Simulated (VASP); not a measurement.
# Li2BiO3 (P1) in VASP: a series of runs

Runs on Li2BiO3. Level: PBEsol. Tasks: single point.

Program: VASP 6.6.1. These are calculated values, not measurements. Logs are shortened: lines on timing, memory, paths and dates and some standing lists are left out, and cuts for length are marked.

### Step 1. The cell of the first run

The typed cell holds 6 atoms: a = 5.341 Å, b = 5.341 Å, c = 3.429 Å, α = 90.00°, β = 90.00°, γ = 131.50°.

The cell comes from a database or a generator and needn't be the stable form of this composition.

### Step 2. Single point, PBEsol (one atom moved)

INCAR

```
ALGO = Normal
EDIFF = 1E-6
ENCUT = 520
GGA = PS
ISIF = 2
ISMEAR = 0
LASPH = True
LCHARG = False
LREAL = False
LWAVE = False
NBANDS = 28
NELM = 100
PREC = Accurate
SIGMA = 0.1
```

KPOINTS

```
k-points
0
Gamma
  8 8 10
```

POSCAR

```
Li2BiO3
1.0
    2.1936130600     -4.8700324500      0.0000000000
    2.1936130600      4.8700324500      0.0000000000
    0.0000000000      0.0000000000      3.4287308800
Li Bi O
2 1 3
Direct
    0.6562623100      0.3437376900      0.5000000000
    0.3437376900      0.6562623100      0.5000000000
   -0.0026891316     -0.0101572543      0.0416393135
    0.1478336800      0.8521663200      0.5000000000
    0.8521663200      0.1478336800      0.5000000000
    0.5000000000      0.5000000000      0.0000000000
```

Potentials or basis: VASP PAW PBE potentials, release 64 (Li_sv, Bi_d, O).

Started as:

```
cat potpaw_PBE.64/Li_sv/POTCAR potpaw_PBE.64/Bi_d/POTCAR potpaw_PBE.64/O/POTCAR > POTCAR
mpirun -np 1 vasp_std > vasp.out
```

OUTCAR:

```text
EDIFF = 1E-6
   ENCUT = 520
   GGA = PS
   ISIF = 2
   ISMEAR = 0
   LASPH = True
   LREAL = False
   NELM = 100
   PREC = Accurate

 ion  position               nearest neighbor table
   1  0.656  0.344  0.500-   5 1.91   4 2.20   4 2.20   3 3.06   3 3.10   3 3.22   3 3.25
   2  0.344  0.656  0.500-   4 1.91   5 2.20   5 2.20   3 3.10   3 3.14   3 3.25
   3  0.997  0.990  0.042-   4 2.11   5 2.16   6 2.17   6 2.23   4 2.33   5 2.37   1 3.06   2 3.10
                             1 3.10   2 3.14   1 3.22   2 3.25   1 3.25
   4  0.148  0.852  0.500-   2 1.91   3 2.11   1 2.20   1 2.20   3 2.33
   5  0.852  0.148  0.500-   1 1.91   3 2.16   2 2.20   2 2.20   3 2.37
   6  0.500  0.500  0.000-   3 2.17   3 2.23

  LATTYP: Found a base centered orthorhombic cell.
 ALAT       =     4.3872261200
 B/A-ratio  =     2.2200963966
 C/A-ratio  =     0.7815259087

  Lattice vectors:

 A1 = (   2.1936130600,  -4.8700324500,   0.0000000000)
 A2 = (   2.1936130600,   4.8700324500,   0.0000000000)
 A3 = (   0.0000000000,   0.0000000000,   3.4287308800)

Analysis of symmetry for initial positions (statically):
=====================================================================
 Subroutine PRICEL returns:
 Original cell was already a primitive cell.

 Routine SETGRP: Setting up the symmetry group for a
 base centered orthorhombic supercell.

 Subroutine GETGRP returns: Found  1 space group operations
 (whereof  1 operations were pure point group operations)
 out of a pool of  8 trial point group operations.

The static configuration has the point symmetry C_1 .

Analysis of symmetry for dynamics (positions and initial velocities):
=====================================================================
 Subroutine PRICEL returns:
 Original cell was already a primitive cell.

 Routine SETGRP: Setting up the symmetry group for a
 base centered orthorhombic supercell.

 Subroutine GETGRP returns: Found  1 space group operations
 (whereof  1 operations were pure point group operations)
 out of a pool of  8 trial point group operations.

The dynamic configuration has the point symmetry C_1 .

 Subroutine INISYM returns: Found  1 space group operations
 (whereof  1 operations are pure point group operations),
 and found     1 'primitive' translations

----------------------------------------------------------------------------------------

                                     Primitive cell

  volume of cell :      73.2580

  direct lattice vectors                    reciprocal lattice vectors
     2.193613060 -4.870032450  0.000000000     0.227934456 -0.102668720  0.000000000
     2.193613060  4.870032450  0.000000000     0.227934456  0.102668720  0.000000000
     0.000000000  0.000000000  3.428730880     0.000000000  0.000000000  0.291653103

  length of vectors
     5.341268980  5.341268980  3.428730880     0.249989965  0.249989965  0.291653103

  position of ions in fractional coordinates (direct lattice)
     0.656262310  0.343737690  0.500000000
     0.343737690  0.656262310  0.500000000
     0.997310868  0.989842746  0.041639313
     0.147833680  0.852166320  0.500000000
     0.852166320  0.147833680  0.500000000
     0.500000000  0.500000000  0.000000000

  ion indices of the primitive-cell ions
   primitive index   ion index
                 1           1
                 2           2
                 3           3
                 4           4
                 5           5
                 6           6

----------------------------------------------------------------------------------------

 KPOINTS: k-points

Automatic generation of k-mesh.
 Grid dimensions read from file:
 generate k-points for:    8    8   10

 Generating k-lattice:

  Cartesian coordinates                     Fractional coordinates (reciprocal lattice)
     0.028491807 -0.012833590  0.000000000     0.125000000  0.000000000  0.000000000
     0.028491807  0.012833590  0.000000000     0.000000000  0.125000000  0.000000000
     0.000000000  0.000000000  0.029165310     0.000000000  0.000000000  0.100000000

  Length of vectors
     0.031248746  0.031248746  0.029165310

  Shift w.r.t. Gamma in fractional coordinates (k-lattice)
     0.000000000  0.000000000  0.000000000

 Subroutine IBZKPT returns following result:
 ===========================================

 Found    324 irreducible k-points:

 Following reciprocal coordinates:
            Coordinates               Weight
  0.000000  0.000000  0.000000      1.000000
  0.125000  0.000000  0.000000      2.000000
  0.000000  0.125000  0.000000      2.000000
  0.250000  0.000000  0.000000      2.000000
  0.000000  0.250000  0.000000      2.000000
  0.375000  0.000000  0.000000      2.000000
[... 16 lines left out ...]
  0.375000  0.250000  0.000000      2.000000
  0.250000  0.375000  0.000000      2.000000
 [... further k-points ...]
   k-points           NKPTS =    324   k-points in BZ     NKDIM =    324   number of bands    NBANDS=     28
   number of dos      NEDOS =    301   number of ions     NIONS =      6
   total plane-waves  NPLWV =  44800
   dimension x,y,z NGX =    40 NGY =   40 NGZ =   28
   dimension x,y,z NGXF=    80 NGYF=   80 NGZF=   56
   ions per type =               2   1   3
   NGX,Y,Z   is equivalent  to a cutoff of  12.45, 12.45, 13.58 a.u.
   NGXF,Y,Z  is equivalent  to a cutoff of  24.90, 24.90, 27.15 a.u.
 SYSTEM =  unknown system
   PREC   = accura    normal or accurate (medium, high low for compatibility)
   ISTART =      0    job   : 0-new  1-cont  2-samecut
   ICHARG =      2    charge: 1-file 2-atom 10-const
   ISPIN  =      1    spin polarized calculation?
   LNONCOLLINEAR =      F non collinear calculations
   LSORBIT =      F    spin-orbit coupling
   LASPH  =      T    aspherical Exc in radial PAW
   ENCUT  =  520.0 eV  38.22 Ry    6.18 a.u.   9.93  9.93  6.38*2*pi/ulx,y,z
   NELM   =    100;   NELMIN=  2; NELMDL= -5     # of ELM steps
   EDIFF  = 0.1E-05   stopping-criterion for ELM
   LREAL  =      F    real-space projection
   EDIFFG = 0.1E-04   stopping-criterion for IOM
   NSW    =      0    number of steps for IOM
   IBRION =     -1    ionic relax: 0-MD 1-quasi-New 2-CG
   NFREE  =      0    steps in history (QN), initial steepest desc. (CG)
   ISIF   =      2    stress and relaxation
   ISYM   =      2    0-nonsym 1-usesym 2-fastsym
   POTIM  = 0.5000    time-step for ionic-motion
   TEBEG  =    0.0;   TEEND  =   0.0 temperature during run
   PSTRESS=    0.0 pullay stress
   NELECT =      39.0000    total number of electrons
   NUPDOWN=      -1.0000    fix difference up-down
   EMIN   =  10.00;   EMAX   =-10.00  energy-range for DOS
   EFERMI =   0.00;   METHOD = LEGACY
   ISMEAR =     0;   SIGMA  =   0.10  broadening in eV -4-tet -1-fermi 0-gaus
   EFERMI_NEDOS =   21; number of points for ismear=-14 and -15
   IALGO  =     38    algorithm
   IMIX   =      4    mixing-type and parameters
     AMIX     =   0.40;   BMIX     =  1.00
     AMIX_MAG =   1.60;   BMIX_MAG =  1.00
  volume/ion in A,a.u.               =      12.21        82.39
  Fermi-wavevector in a.u.,A,eV,Ry     =   1.326818  2.507322 23.952313  1.760445
  Thomas-Fermi vector in A             =   2.456176
   LORBIT       =      0    0 simple, 1 ext, 2 COOP (PROOUT), +10 PAW based schemes
   GGA     = PS    functional components
   LHFCALC =     F    Hartree Fock is set to
   AEXX    =    0.0000 exact exchange contribution
   IVDW    =     0    specifies the selected vdW correction
   LEPSILON=     F    determine dielectric tensor
   LRPA    =     F    only Hartree local field effects (RPA)
 non-spin polarized calculation
 Gauss-broadening in eV      SIGMA  =   0.10
  energy-cutoff  :      520.00
  volume of cell :       73.26
 maximum number of plane-waves:      1996
   NGX = 19   NGY = 19   NGZ = 13

 number of electron      38.9999983 magnetization

 Free energy of the ion-electron system (eV)
  ---------------------------------------------------
  ext. energy  EPLUGINS =         0.00000000
  ---------------------------------------------------
  free energy    TOTEN  =       -32.99239371 eV

  energy without entropy =      -32.98491542  energy(sigma->0) =      -32.98865457

 E-fermi :   4.5667     XC(G=0): -10.1045

 val. band max:        4.5580694854   @ k =  -0.3750   0.3750   0.5000
 cond. band min:       4.5969170019   @ k =   0.1250   0.1250   0.3000
 fundamental gap:      0.0388475165
 Fermi energy:         4.5667346993

 k-point     1 :       0.0000    0.0000    0.0000
  band No.  band energies     occupation
      1     -39.3753      2.00000
      2     -39.2989      2.00000
      3     -18.5714      2.00000
      4     -18.1598      2.00000
      5     -18.1448      2.00000
      6     -18.1033      2.00000
[... 20 lines left out ...]
     27      15.0295      0.00000
     28      16.5075      0.00000

 k-point     2 :       0.1250    0.0000    0.0000
  band No.  band energies     occupation
      1     -39.3749      2.00000
      2     -39.2990      2.00000
      3     -18.5452      2.00000
      4     -18.1585      2.00000
      5     -18.1446      2.00000
      6     -18.1046      2.00000
[... 20 lines left out ...]
     27      15.1734      0.00000
     28      16.2290      0.00000

 k-point     3 :       0.0000    0.1250    0.0000
  band No.  band energies     occupation
      1     -39.3749      2.00000
      2     -39.2990      2.00000
      3     -18.5452      2.00000
      4     -18.1584      2.00000
      5     -18.1446      2.00000
      6     -18.1046      2.00000
[... 20 lines left out ...]
     27      15.1729      0.00000
     28      16.2330      0.00000

 k-point     4 :       0.2500    0.0000    0.0000
  band No.  band energies     occupation
      1     -39.3743      2.00000
      2     -39.2994      2.00000
      3     -18.4816      2.00000
      4     -18.1547      2.00000
      5     -18.1437      2.00000
      6     -18.1077      2.00000
[... 578 lines left out ...]
     27      14.7791      0.00000
     28      15.1488      0.00000

 k-point    23 :       0.3750    0.2500    0.0000
  band No.  band energies     occupation
      1     -39.3735      2.00000
      2     -39.3002      2.00000
      3     -18.4176      2.00000
      4     -18.1509      2.00000
      5     -18.1404      2.00000
      6     -18.1106      2.00000
[... 20 lines left out ...]
     27      15.0857      0.00000
     28      15.1856      0.00000

 k-point    24 :       0.2500    0.3750    0.0000
  band No.  band energies     occupation
      1     -39.3735      2.00000
      2     -39.3002      2.00000
      3     -18.4176      2.00000
      4     -18.1509      2.00000
      5     -18.1404      2.00000
      6     -18.1107      2.00000
[... 20 lines left out ...]
     27      15.0829      0.00000
     28      15.1882      0.00000

 [... further k-points ...]
[... 5 lines left out ...]
  --------------------------------------------------------------------------------------
  -------------------------------------------------------------------------------------
  Total       -0.1066468      0.7393237      0.7812322     -0.0150105     -0.3617539     -0.0045631
  in kB       -2.3324000     16.1692516     17.0858047     -0.3282839     -7.9116765     -0.0997974
  external PRESSURE =      10.3075521 kB  Pullay stress =       0.0000000 kB

 VOLUME and BASIS-vectors are now :
 -----------------------------------------------------------------------------
  energy-cutoff  :      520.00
  volume of cell :       73.26
      direct lattice vectors                 reciprocal lattice vectors
     2.193613060 -4.870032450  0.000000000     0.227934456 -0.102668720  0.000000000
     2.193613060  4.870032450  0.000000000     0.227934456  0.102668720  0.000000000
     0.000000000  0.000000000  3.428730880     0.000000000  0.000000000  0.291653103

 POSITION                                       TOTAL-FORCE (eV/Angst)
 -----------------------------------------------------------------------------------
      2.19361     -1.52201      1.71437        -0.050916     -0.030973      0.109161
      2.19361      1.52201      1.71437        -0.045089     -0.077448      0.097388
      4.35905     -0.03637      0.14277         0.352925      0.715639     -0.964081
      2.19361      3.43012      1.71437        -0.026500     -0.452821      0.454063
      2.19361     -3.43012      1.71437        -0.031518     -0.042323      0.192835
      2.19361      0.00000      0.00000        -0.198902     -0.112074      0.110633
 -----------------------------------------------------------------------------------
    total drift:                                0.000006      0.000590      0.000564

  FREE ENERGIE OF THE ION-ELECTRON SYSTEM (eV)
  ---------------------------------------------------
  free  energy   TOTEN  =       -32.9923937140 eV

  energy  without entropy=      -32.9849154214  energy(sigma->0) =      -32.98865457
```

Wall time 7.7 min (1 thread of AMD EPYC 9R45 (Zen 5), shared host); peak memory 0.61 GiB.

What came out:

| Quantity | Value |
| --- | --- |
| Free energy | -32.9924 eV |
| Largest force | 1.251 eV/Å |
| Band gap on the k mesh | none (metal or under the smearing width) |

Forces on the atoms (eV/Å):
```
Li  -0.051 -0.031  0.109
Li  -0.045 -0.077  0.097
Bi   0.353  0.716 -0.964
O   -0.026 -0.453  0.454
O   -0.032 -0.042  0.193
O   -0.199 -0.112  0.111
```

Caveat: the cutoff is under 1.25 times the usual one of these potentials, so pressure, stress and relaxed cells hold a basis-set (Pulay) error; the PAW data sets were made with another functional, which shifts forces and pressure a little; spin-orbit coupling is left out, which moves the levels of the heavy elements; an odd number of electrons without spin polarisation forces a metal; a magnetic or distorted state may lie lower.

(Continued in part 2 of 2.)
